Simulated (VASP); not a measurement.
# SnF4 (I4/mmm) in VASP: notebook, part 3 of 3

VASP 6.6.1.

### Step 4. Single point, PBEsol

File INCAR:

```
ALGO = Normal ; EDIFF = 1E-6
ENCUT = 520 ; GGA = PS
ISIF = 2 ; ISMEAR = 0
LASPH = True ; LCHARG = True
LELF = True ; LREAL = False
LVHAR = True ; LWAVE = False
NBANDS = 29 ; NELM = 60
PREC = Accurate ; SIGMA = 0.05
```

File KPOINTS:

```
k-points
0
Gamma
  10 10 10
```

File POSCAR:

```
SnF4
1.0
   -1.9616768450      1.9616768450      4.2251128688
    1.9616768450     -1.9616768450      4.2251128688
    1.9616768450      1.9616768450     -4.2251128688
Sn F
1 4
Direct
    0.0000000000      0.0000000000      0.0000000000
    0.2370000000      0.2370000000      0.0000000000
    0.7630000000      0.7630000000      0.0000000000
    0.5000000000      0.0000000000      0.5000000000
    0.0000000000      0.5000000000      0.5000000000
```

Potentials or basis: VASP PAW PBE potentials, release 64 (Sn_d, F).

Command:

```
$ cat potpaw_PBE.64/Sn_d/POTCAR potpaw_PBE.64/F/POTCAR > POTCAR
$ mpirun -np 1 vasp_std > vasp.out
```

OUTCAR:

```text
EDIFF = 1E-6
   ENCUT = 520
   GGA = PS
   ISIF = 2
   ISMEAR = 0
   LASPH = True
   LREAL = False
   NELM = 60
   PREC = Accurate

 ion  position               nearest neighbor table
   1  0.000  0.000  0.000-   4 1.96   5 1.96   5 1.96   4 1.96   2 2.00   3 2.00
   2  0.237  0.237  0.000-   1 2.00
   3  0.763  0.763  0.000-   1 2.00
   4  0.500  0.000  0.500-   1 1.96   1 1.96
   5  0.000  0.500  0.500-   1 1.96   1 1.96

  LATTYP: Found a body centered tetragonal cell.
 ALAT       =     3.9233536900
 C/A-ratio  =     2.1538271605

  Lattice vectors:

 A1 = (  -1.9616768450,   1.9616768450,   4.2251128688)
 A2 = (   1.9616768450,  -1.9616768450,   4.2251128688)
 A3 = (   1.9616768450,   1.9616768450,  -4.2251128688)

Analysis of symmetry for initial positions (statically):
=====================================================================
 Subroutine PRICEL returns:
 Original cell was already a primitive cell.

 Routine SETGRP: Setting up the symmetry group for a
 body centered tetragonal supercell.

 Subroutine GETGRP returns: Found 16 space group operations
 (whereof 16 operations were pure point group operations)
 out of a pool of 16 trial point group operations.

The static configuration has the point symmetry D_4h.

Analysis of symmetry for dynamics (positions and initial velocities):
=====================================================================
 Subroutine PRICEL returns:
 Original cell was already a primitive cell.

 Routine SETGRP: Setting up the symmetry group for a
 body centered tetragonal supercell.

 Subroutine GETGRP returns: Found 16 space group operations
 (whereof 16 operations were pure point group operations)
 out of a pool of 16 trial point group operations.

The dynamic configuration has the point symmetry D_4h.

 Subroutine INISYM returns: Found 16 space group operations
 (whereof 16 operations are pure point group operations),
 and found     1 'primitive' translations

----------------------------------------------------------------------------------------

                                     Primitive cell

  volume of cell :      65.0359

  direct lattice vectors                    reciprocal lattice vectors
    -1.961676845  1.961676845  4.225112869     0.000000000  0.254883979  0.118340034
     1.961676845 -1.961676845  4.225112869     0.254883979  0.000000000  0.118340034
     1.961676845  1.961676845 -4.225112869     0.254883979  0.254883979  0.000000000

  length of vectors
     5.054496102  5.054496102  5.054496102     0.281016381  0.281016381  0.360460380

  position of ions in fractional coordinates (direct lattice)
     0.000000000  0.000000000  0.000000000
     0.237000000  0.237000000  0.000000000
     0.763000000  0.763000000  0.000000000
     0.500000000  0.000000000  0.500000000
     0.000000000  0.500000000  0.500000000

  ion indices of the primitive-cell ions
   primitive index   ion index
                 1           1
                 2           2
[... 23 lines left out ...]
     0.000000000  0.000000000  0.000000000

 Subroutine IBZKPT returns following result:
 ===========================================

 Found    102 irreducible k-points:

 Following reciprocal coordinates:
            Coordinates               Weight
  0.000000  0.000000  0.000000      1.000000
  0.100000 -0.000000  0.000000      8.000000
  0.200000 -0.000000  0.000000      8.000000
  0.300000 -0.000000  0.000000      8.000000
  0.400000  0.000000 -0.000000      8.000000
  0.500000  0.000000 -0.000000      4.000000
[... 16 lines left out ...]
  0.300000  0.300000  0.000000      8.000000
  0.400000  0.300000  0.000000     16.000000
 [... further k-points ...]
   k-points           NKPTS =    102   k-points in BZ     NKDIM =    102   number of bands    NBANDS=     29
   number of dos      NEDOS =    301   number of ions     NIONS =      5
   total plane-waves  NPLWV =  64000
   dimension x,y,z NGX =    40 NGY =   40 NGZ =   40
   dimension x,y,z NGXF=    80 NGYF=   80 NGZF=   80
   ions per type =               1   4
   NGX,Y,Z   is equivalent  to a cutoff of  13.16, 13.16, 13.16 a.u.
   NGXF,Y,Z  is equivalent  to a cutoff of  26.31, 26.31, 26.31 a.u.
 SYSTEM =  unknown system
   PREC   = accura    normal or accurate (medium, high low for compatibility)
   ISTART =      0    job   : 0-new  1-cont  2-samecut
   ICHARG =      2    charge: 1-file 2-atom 10-const
   ISPIN  =      1    spin polarized calculation?
   LNONCOLLINEAR =      F non collinear calculations
   LSORBIT =      F    spin-orbit coupling
   LASPH  =      T    aspherical Exc in radial PAW
   ENCUT  =  520.0 eV  38.22 Ry    6.18 a.u.   9.40  9.40  9.40*2*pi/ulx,y,z
   NELM   =     60;   NELMIN=  2; NELMDL= -5     # of ELM steps
   EDIFF  = 0.1E-05   stopping-criterion for ELM
   LREAL  =      F    real-space projection
   EDIFFG = 0.1E-04   stopping-criterion for IOM
   NSW    =      0    number of steps for IOM
   IBRION =     -1    ionic relax: 0-MD 1-quasi-New 2-CG
   NFREE  =      0    steps in history (QN), initial steepest desc. (CG)
   ISIF   =      2    stress and relaxation
   ISYM   =      2    0-nonsym 1-usesym 2-fastsym
   POTIM  = 0.5000    time-step for ionic-motion
   TEBEG  =    0.0;   TEEND  =   0.0 temperature during run
   PSTRESS=    0.0 pullay stress
   NELECT =      42.0000    total number of electrons
   NUPDOWN=      -1.0000    fix difference up-down
   EMIN   =  10.00;   EMAX   =-10.00  energy-range for DOS
   EFERMI =   0.00;   METHOD = LEGACY
   ISMEAR =     0;   SIGMA  =   0.05  broadening in eV -4-tet -1-fermi 0-gaus
   EFERMI_NEDOS =   21; number of points for ismear=-14 and -15
   IALGO  =     38    algorithm
   IMIX   =      4    mixing-type and parameters
     AMIX     =   0.40;   BMIX     =  1.00
     AMIX_MAG =   1.60;   BMIX_MAG =  1.00
  volume/ion in A,a.u.               =      13.01        87.78
  Fermi-wavevector in a.u.,A,eV,Ry     =   1.415056  2.674067 27.244067  2.002382
  Thomas-Fermi vector in A             =   2.536534
   LORBIT       =      0    0 simple, 1 ext, 2 COOP (PROOUT), +10 PAW based schemes
   GGA     = PS    functional components
   LHFCALC =     F    Hartree Fock is set to
   AEXX    =    0.0000 exact exchange contribution
   IVDW    =     0    specifies the selected vdW correction
   LEPSILON=     F    determine dielectric tensor
   LRPA    =     F    only Hartree local field effects (RPA)
 non-spin polarized calculation
 Gauss-broadening in eV      SIGMA  =   0.05
  energy-cutoff  :      520.00
  volume of cell :       65.04
 maximum number of plane-waves:      1771
 NGX is ok and might be reduce to    40
   NGX = 19   NGY = 19   NGZ = 19

 number of electron      42.0000005 magnetization

 Free energy of the ion-electron system (eV)
  ---------------------------------------------------
  ext. energy  EPLUGINS =         0.00000000
  ---------------------------------------------------
  free energy    TOTEN  =       -23.36478006 eV

  energy without entropy =      -23.36478006  energy(sigma->0) =      -23.36478006

 E-fermi :   1.0111     XC(G=0):  -9.9751

 val. band max:        0.7566506301   @ k =   0.5000   0.5000   0.0000
 cond. band min:       2.9942886217   @ k =   0.0000   0.0000   0.0000
 fundamental gap:      2.2376379917
 Fermi energy:         1.0110584841

 k-point     1 :       0.0000    0.0000    0.0000
  band No.  band energies     occupation
      1     -23.2681      2.00000
      2     -23.1910      2.00000
      3     -20.5090      2.00000
      4     -19.3183      2.00000
      5     -19.1390      2.00000
      6     -19.1390      2.00000
[... 757 lines left out ...]
     28      15.9482      0.00000
     29      16.6250      0.00000

 [... further k-points ...]

------------------------ aborting loop because EDIFF is reached ----------------------------------------

  FORCE on cell =-STRESS in cart. coord.  units (eV):
  Direction    XX          YY          ZZ          XY          YZ          ZX
  --------------------------------------------------------------------------------------
  -------------------------------------------------------------------------------------
  Total        6.1044185      6.1044185     -7.9173882      0.0000000     -0.0000000      0.0000000
  in kB      150.3840048    150.3840048   -195.0470050      0.0000000     -0.0000000      0.0000000
  external PRESSURE =      35.2403349 kB  Pullay stress =       0.0000000 kB

 VOLUME and BASIS-vectors are now :
 -----------------------------------------------------------------------------
  energy-cutoff  :      520.00
  volume of cell :       65.04
      direct lattice vectors                 reciprocal lattice vectors
    -1.961676845  1.961676845  4.225112869     0.000000000  0.254883979  0.118340034
     1.961676845 -1.961676845  4.225112869     0.254883979  0.000000000  0.118340034
     1.961676845  1.961676845 -4.225112869     0.254883979  0.254883979  0.000000000

 POSITION                                       TOTAL-FORCE (eV/Angst)
 -----------------------------------------------------------------------------------
      0.00000      0.00000      0.00000         0.000000      0.000000      0.000000
      0.00000      0.00000      2.00270        -0.000000     -0.000000     -1.719064
      0.00000      0.00000      6.44752         0.000000      0.000000      1.719064
      0.00000      1.96168      0.00000         0.000000      0.000000     -0.000000
      1.96168      0.00000      0.00000         0.000000      0.000000     -0.000000
 -----------------------------------------------------------------------------------
    total drift:                                0.000000      0.000000     -0.000000

  FREE ENERGIE OF THE ION-ELECTRON SYSTEM (eV)
  ---------------------------------------------------
  free  energy   TOTEN  =       -23.3647800618 eV

  energy  without entropy=      -23.3647800618  energy(sigma->0) =      -23.36478006
```

Wall time 3.5 min (1 thread of AMD EPYC 9R14 (Zen 4), shared host); peak memory 0.3 GiB.

What came out:

| Quantity | Value |
| --- | --- |
| Free energy | -23.3648 eV |
| Pressure | 3.5 GPa |
| Largest force | 1.719 eV/Å |
| Band gap on the k mesh | 2.24 eV (least direct gap 2.47 eV) |

Forces on the atoms (eV/Å):
```
Sn   0.000  0.000  0.000
F    0.000  0.000 -1.719
F    0.000  0.000  1.719
F    0.000  0.000  0.000
F    0.000  0.000  0.000
```

Caveat: the stress differs along the axes, from -20 to 15 GPa; the PAW data sets were made with another functional, which shifts forces and pressure a little; spin-orbit coupling is left out, which moves the levels of the heavy elements. A k mesh can miss the band edges.

### Step 5. The runs side by side

```csv
cell,gap on the mesh (eV),pressure (GPa),largest force (eV/Å)
"a = 5.226 Å, angles 137.2, 137.2, 62.1°, 5 atoms",1.23,7.0,2.83
"a = 4.768 Å, angles 128.2, 128.2, 76.3°, 5 atoms",4.39,10.4,3.75
"a = 5.054 Å, angles 134.3, 134.3, 66.6°, 5 atoms",2.24,3.5,1.72
```

Alike in all rows: task single point; level PBEsol; potentials or basis VASP PAW PBE potentials, release 64 (Sn_d, F); no spin polarisation; k mesh 10 × 10 × 10; cutoff (eV) 520; smearing gaussian 0.05 eV.

Caveats: the PAW data sets were made with another functional, which shifts forces and pressure a little; spin-orbit coupling is left out, which moves the levels of the heavy elements; the stress differs along the axes, from -35 to 28 GPa (at least some runs); the stress differs along the axes, from -2 to 35 GPa (at least some runs); the stress differs along the axes, from -20 to 15 GPa (at least some runs).

Absolute energies hang on the potentials; compare differences alone.
